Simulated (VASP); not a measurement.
# ZrSnTe (P4/nmm) in VASP: single point with r2SCAN

Aim: the single point of ZrSnTe with r2SCAN.

Everything below comes from runs of VASP 6.6.1. Logs are shortened: lines on timing, memory, paths and dates and some standing lists are left out, and cuts for length are marked.

## Step 1: The cell of the first run

The structure is tetragonal, space group P4/nmm (No. 129). Conventional cell: a = 4.092 Å, b = 4.092 Å, c = 8.796 Å, α = 90.00°, β = 90.00°, γ = 90.00°. Within 4.1 Å of Zr (site symmetry 4mm) lie 5 Te at 3.07 to 3.13 Å and 4 Sn at 3.09 Å and 4 Zr at 4.09 Å. Sn (site symmetry -4m2) has 8 Sn at 2.89 to 4.09 Å and 4 Zr at 3.09 Å and 4 Te at 3.92 Å within 4.1 Å. Within 4.1 Å of Te (site symmetry 4mm) lie 5 Zr at 3.07 to 3.13 Å and 8 Te at 3.58 to 4.09 Å and 4 Sn at 3.92 Å.

## Step 2: Single point, r2SCAN

POSCAR

```
ZrSnTe
1.0
    4.0924909920      0.0000000000      0.0000000000
    0.0000000000      4.0924909920      0.0000000000
    0.0000000000      0.0000000000      8.7956374781
Zr Sn Te
2 2 2
Direct
    0.5000000000      0.0000000000      0.2634217830
    0.0000000000      0.5000000000      0.7365782170
    0.0000000000      0.0000000000      0.0000000000
    0.5000000000      0.5000000000      0.0000000000
    0.5000000000      0.0000000000      0.6197914373
    0.0000000000      0.5000000000      0.3802085627
```

INCAR.step1

```
SYSTEM = ZrSnTe
PREC = Accurate ; ENCUT = 520
ISMEAR = 0 ; SIGMA = 0.02
LREAL = .FALSE. ; LASPH = .TRUE.
NELM = 100 ; NBANDS = 41
GGA = PE ; ALGO = Normal
EDIFF = 1E-4 ; LWAVE = .TRUE.
LCHARG = .FALSE.
```

INCAR.step2

```
SYSTEM = ZrSnTe
PREC = Accurate ; ENCUT = 520
EDIFF = 1E-6 ; ISMEAR = 0
SIGMA = 0.02 ; LREAL = .FALSE.
LASPH = .TRUE. ; NELM = 100
ALGO = Normal ; ISIF = 2
LWAVE = .FALSE. ; LCHARG = .FALSE.
METAGGA = R2SCAN ; LMIXTAU = .TRUE.
NBANDS = 41 ; ISTART = 1
```

KPOINTS

```
regular mesh
0
G
  8 8 4
  0 0 0
```

Potentials or basis: VASP PAW PBE potentials, release 64 (Zr_sv, Sn_d, Te).

Launch:

```bash
$ cat potpaw_PBE.64/Zr_sv/POTCAR potpaw_PBE.64/Sn_d/POTCAR potpaw_PBE.64/Te/POTCAR > POTCAR
$ cp INCAR.step1 INCAR
$ mpirun -np 1 vasp_std > vasp.out
$ cp INCAR.step2 INCAR
$ mpirun -np 1 vasp_std > vasp.out
```

OUTCAR:

```text
SYSTEM = ZrSnTe
   PREC = Accurate
   ENCUT = 520
   EDIFF = 1E-6
   ISMEAR = 0
   LREAL = .FALSE.
   LASPH = .TRUE.
   NELM = 100
   ISIF = 2
   METAGGA = R2SCAN
   ISTART = 1

 ion  position               nearest neighbor table
   1  0.500  0.000  0.263-   6 3.07   6 3.07   6 3.07   6 3.07   4 3.09   3 3.09   3 3.09   4 3.09
                             5 3.13
   2  0.000  0.500  0.737-   5 3.07   5 3.07   5 3.07   5 3.07   4 3.09   4 3.09   3 3.09   3 3.09
                             6 3.13
   3  0.000  0.000  0.000-   4 2.89   4 2.89   4 2.89   4 2.89   2 3.09   1 3.09   1 3.09   2 3.09

   4  0.500  0.500  0.000-   3 2.89   3 2.89   3 2.89   3 2.89   2 3.09   2 3.09   1 3.09   1 3.09

   5  0.500  0.000  0.620-   2 3.07   2 3.07   2 3.07   2 3.07   1 3.13   6 3.58   6 3.58   6 3.58
                             6 3.58
   6  0.000  0.500  0.380-   1 3.07   1 3.07   1 3.07   1 3.07   2 3.13   5 3.58   5 3.58   5 3.58
                             5 3.58

  LATTYP: Found a simple tetragonal cell.
 ALAT       =     4.0924909920
 C/A-ratio  =     2.1492136440

  Lattice vectors:

 A1 = (   4.0924909920,   0.0000000000,   0.0000000000)
 A2 = (   0.0000000000,   4.0924909920,   0.0000000000)
 A3 = (   0.0000000000,   0.0000000000,   8.7956374781)

Analysis of symmetry for initial positions (statically):
=====================================================================
 Subroutine PRICEL returns:
 Original cell was already a primitive cell.

 Routine SETGRP: Setting up the symmetry group for a
 simple tetragonal supercell.

 Subroutine GETGRP returns: Found 16 space group operations
 (whereof  8 operations were pure point group operations)
 out of a pool of 16 trial point group operations.

The static configuration has the point symmetry D_2d.
 The point group associated with its full space group is D_4h.

Analysis of symmetry for dynamics (positions and initial velocities):
=====================================================================
 Subroutine PRICEL returns:
 Original cell was already a primitive cell.

 Routine SETGRP: Setting up the symmetry group for a
 simple tetragonal supercell.

 Subroutine GETGRP returns: Found 16 space group operations
 (whereof  8 operations were pure point group operations)
 out of a pool of 16 trial point group operations.

The dynamic configuration has the point symmetry D_2d.
 The point group associated with its full space group is D_4h.

 Subroutine INISYM returns: Found 16 space group operations
 (whereof  8 operations are pure point group operations),
 and found     1 'primitive' translations

----------------------------------------------------------------------------------------

                                     Primitive cell

  volume of cell :     147.3136

  direct lattice vectors                    reciprocal lattice vectors
     4.092490992  0.000000000  0.000000000     0.244349958  0.000000000  0.000000000
     0.000000000  4.092490992  0.000000000     0.000000000  0.244349958  0.000000000
     0.000000000  0.000000000  8.795637478     0.000000000  0.000000000  0.113692726

  length of vectors
     4.092490992  4.092490992  8.795637478     0.244349958  0.244349958  0.113692726

  position of ions in fractional coordinates (direct lattice)
     0.500000000  0.000000000  0.263421783
     0.000000000  0.500000000  0.736578217
     0.000000000  0.000000000  0.000000000
     0.500000000  0.500000000  0.000000000
     0.500000000  0.000000000  0.619791437
     0.000000000  0.500000000  0.380208563

  ion indices of the primitive-cell ions
   primitive index   ion index
                 1           1
                 2           2
                 3           3
                 4           4
                 5           5
                 6           6

----------------------------------------------------------------------------------------

 KPOINTS: regular mesh

Automatic generation of k-mesh.
 Grid dimensions read from file:
 generate k-points for:    8    8    4

 Generating k-lattice:

  Cartesian coordinates                     Fractional coordinates (reciprocal lattice)
     0.030543745  0.000000000  0.000000000     0.125000000  0.000000000  0.000000000
     0.000000000  0.030543745  0.000000000     0.000000000  0.125000000  0.000000000
     0.000000000  0.000000000  0.028423181     0.000000000  0.000000000  0.250000000

  Length of vectors
     0.030543745  0.030543745  0.028423181

  Shift w.r.t. Gamma in fractional coordinates (k-lattice)
     0.000000000  0.000000000  0.000000000

 Subroutine IBZKPT returns following result:
 ===========================================

 Found     45 irreducible k-points:

 Following reciprocal coordinates:
            Coordinates               Weight
  0.000000  0.000000  0.000000      1.000000
  0.125000  0.000000  0.000000      4.000000
  0.250000  0.000000  0.000000      4.000000
  0.375000  0.000000  0.000000      4.000000
  0.500000  0.000000  0.000000      2.000000
  0.125000  0.125000  0.000000      4.000000
[... 16 lines left out ...]
  0.375000  0.125000  0.250000     16.000000
  0.500000  0.125000  0.250000      8.000000
 [... further k-points ...]
   k-points           NKPTS =     45   k-points in BZ     NKDIM =     45   number of bands    NBANDS=     41
   number of dos      NEDOS =    301   number of ions     NIONS =      6
   total plane-waves  NPLWV =  63000
   dimension x,y,z NGX =    30 NGY =   30 NGZ =   70
   dimension x,y,z NGXF=    60 NGYF=   60 NGZF=  140
   ions per type =               2   2   2
   NGX,Y,Z   is equivalent  to a cutoff of  12.19, 12.19, 13.23 a.u.
   NGXF,Y,Z  is equivalent  to a cutoff of  24.37, 24.37, 26.46 a.u.
 SYSTEM =  ZrSnTe
   PREC   = accura    normal or accurate (medium, high low for compatibility)
   ISTART =      1    job   : 0-new  1-cont  2-samecut
   ICHARG =      0    charge: 1-file 2-atom 10-const
   ISPIN  =      1    spin polarized calculation?
   LNONCOLLINEAR =      F non collinear calculations
   LSORBIT =      F    spin-orbit coupling
   LASPH  =      T    aspherical Exc in radial PAW
   ENCUT  =  520.0 eV  38.22 Ry    6.18 a.u.   7.61  7.61 16.35*2*pi/ulx,y,z
   NELM   =    100;   NELMIN=  2; NELMDL=  0     # of ELM steps
   EDIFF  = 0.1E-05   stopping-criterion for ELM
   LREAL  =      F    real-space projection
   EDIFFG = 0.1E-04   stopping-criterion for IOM
   NSW    =      0    number of steps for IOM
   IBRION =     -1    ionic relax: 0-MD 1-quasi-New 2-CG
   NFREE  =      0    steps in history (QN), initial steepest desc. (CG)
   ISIF   =      2    stress and relaxation
   ISYM   =      2    0-nonsym 1-usesym 2-fastsym
   POTIM  = 0.5000    time-step for ionic-motion
   TEBEG  =    0.0;   TEEND  =   0.0 temperature during run
   PSTRESS=    0.0 pullay stress
   NELECT =      64.0000    total number of electrons
   NUPDOWN=      -1.0000    fix difference up-down
   EMIN   =  10.00;   EMAX   =-10.00  energy-range for DOS
   EFERMI =   0.00;   METHOD = LEGACY
   ISMEAR =     0;   SIGMA  =   0.02  broadening in eV -4-tet -1-fermi 0-gaus
   EFERMI_NEDOS =   21; number of points for ismear=-14 and -15
   IALGO  =     38    algorithm
   IMIX   =      4    mixing-type and parameters
     AMIX     =   0.40;   BMIX     =  1.00
     AMIX_MAG =   1.60;   BMIX_MAG =  1.00
  volume/ion in A,a.u.               =      24.55       165.69
  Fermi-wavevector in a.u.,A,eV,Ry     =   1.239902  2.343074 20.916999  1.537356
  Thomas-Fermi vector in A             =   2.374365
   LORBIT       =      0    0 simple, 1 ext, 2 COOP (PROOUT), +10 PAW based schemes
   METAGGA = R2SCAN    functional components
   LHFCALC =     F    Hartree Fock is set to
   AEXX    =    0.0000 exact exchange contribution
   IVDW    =     0    specifies the selected vdW correction
   LEPSILON=     F    determine dielectric tensor
   LRPA    =     F    only Hartree local field effects (RPA)
 non-spin polarized calculation
 Gauss-broadening in eV      SIGMA  =   0.02
  energy-cutoff  :      520.00
  volume of cell :      147.31
 maximum number of plane-waves:      3990
   NGX = 15   NGY = 15   NGZ = 33

 number of electron      63.9999997 magnetization

 Free energy of the ion-electron system (eV)
  ---------------------------------------------------
  ext. energy  EPLUGINS =         0.00000000
  ---------------------------------------------------
  free energy    TOTEN  =      -150.51229715 eV

  energy without entropy =     -150.51112923  energy(sigma->0) =     -150.51171319

 E-fermi :   9.6116     XC(G=0): -11.4332

 val. band max:        9.5493534014   @ k =   0.3750   0.0000   0.0000
 cond. band min:       9.6192075575   @ k =   0.3750   0.0000   0.2500
 fundamental gap:      0.0698541561
 Fermi energy:         9.6116024122

 k-point     1 :       0.0000    0.0000    0.0000
  band No.  band energies     occupation
      1     -42.1329      2.00000
      2     -42.1325      2.00000
      3     -19.4763      2.00000
      4     -19.4763      2.00000
      5     -19.4761      2.00000
      6     -19.4761      2.00000
[... 33 lines left out ...]
     40      12.7763      0.00000
     41      12.7778      0.00000

 k-point     2 :       0.1250    0.0000    0.0000
  band No.  band energies     occupation
      1     -42.1325      2.00000
      2     -42.1322      2.00000
      3     -19.4844      2.00000
      4     -19.4843      2.00000
      5     -19.4753      2.00000
      6     -19.4751      2.00000
[... 33 lines left out ...]
     40      12.5518      0.00000
     41      12.7891      0.00000

 k-point     3 :       0.2500    0.0000    0.0000
  band No.  band energies     occupation
      1     -42.1318      2.00000
      2     -42.1315      2.00000
      3     -19.5038      2.00000
      4     -19.5037      2.00000
      5     -19.4729      2.00000
      6     -19.4728      2.00000
[... 33 lines left out ...]
     40      12.4177      0.00000
     41      12.7511      0.00000

 k-point     4 :       0.3750    0.0000    0.0000
  band No.  band energies     occupation
      1     -42.1310      2.00000
      2     -42.1308      2.00000
      3     -19.5231      2.00000
      4     -19.5230      2.00000
      5     -19.4705      2.00000
      6     -19.4704      2.00000
[... 825 lines left out ...]
     40      12.3081      0.00000
     41      13.1431      0.00000

 k-point    23 :       0.3750    0.1250    0.2500
  band No.  band energies     occupation
      1     -42.1306      2.00000
      2     -42.1305      2.00000
      3     -19.5218      2.00000
      4     -19.5213      2.00000
      5     -19.4783      2.00000
      6     -19.4777      2.00000
[... 33 lines left out ...]
     40      12.4798      0.00000
     41      12.8451      0.00000

 k-point    24 :       0.5000    0.1250    0.2500
  band No.  band energies     occupation
      1     -42.1303      2.00000
      2     -42.1303      2.00000
      3     -19.5294      2.00000
      4     -19.5294      2.00000
      5     -19.4769      2.00000
      6     -19.4769      2.00000
[... 33 lines left out ...]
     40      12.1894      0.00000
     41      13.1394      0.00000

 [... further k-points ...]
[... 5 lines left out ...]
  --------------------------------------------------------------------------------------
  -------------------------------------------------------------------------------------
  Total        0.0635762      0.0635762     -0.0097393      0.0000000      0.0000000      0.0000000
  in kB        0.6914527      0.6914527     -0.1059246      0.0000000      0.0000000      0.0000000
  external PRESSURE =       0.4256603 kB  Pullay stress =       0.0000000 kB

 VOLUME and BASIS-vectors are now :
 -----------------------------------------------------------------------------
  energy-cutoff  :      520.00
  volume of cell :      147.31
      direct lattice vectors                 reciprocal lattice vectors
     4.092490992  0.000000000  0.000000000     0.244349958  0.000000000  0.000000000
     0.000000000  4.092490992  0.000000000     0.000000000  0.244349958  0.000000000
     0.000000000  0.000000000  8.795637478     0.000000000  0.000000000  0.113692726

 POSITION                                       TOTAL-FORCE (eV/Angst)
 -----------------------------------------------------------------------------------
      2.04625      0.00000      2.31696         0.000000      0.000000      0.001958
      0.00000      2.04625      6.47867         0.000000     -0.000000     -0.001958
      0.00000      0.00000      0.00000         0.000000      0.000000      0.000000
      2.04625      2.04625      0.00000         0.000000     -0.000000      0.000000
      2.04625      0.00000      5.45146        -0.000000      0.000000     -0.002851
      0.00000      2.04625      3.34418         0.000000     -0.000000      0.002851
 -----------------------------------------------------------------------------------
    total drift:                                0.000000      0.000000      0.000000

  FREE ENERGIE OF THE ION-ELECTRON SYSTEM (eV)
  ---------------------------------------------------
  free  energy   TOTEN  =      -150.5122971517 eV

  energy  without entropy=     -150.5111292340  energy(sigma->0) =     -150.51171319
```

It took 8.8 min on 1 thread of Intel Xeon 6975P-C (Granite Rapids), shared host; peak memory 0.42 GiB.

What came out:

- Free energy: -150.5123 eV
- Pressure: 0.0 GPa
- Band gap on the k mesh: zero (bands 32 and 33 overlap by 0.12 eV)

Forces on the atoms (eV/Å):
```
Zr   0.000  0.000  0.002
Zr   0.000  0.000 -0.002
Sn   0.000  0.000  0.000
Sn   0.000  0.000  0.000
Te   0.000  0.000 -0.003
Te   0.000  0.000  0.003
```

Caveat: the PAW data sets were made with another functional, which shifts forces and pressure a little; spin-orbit coupling is left out, which moves the levels of the heavy elements.
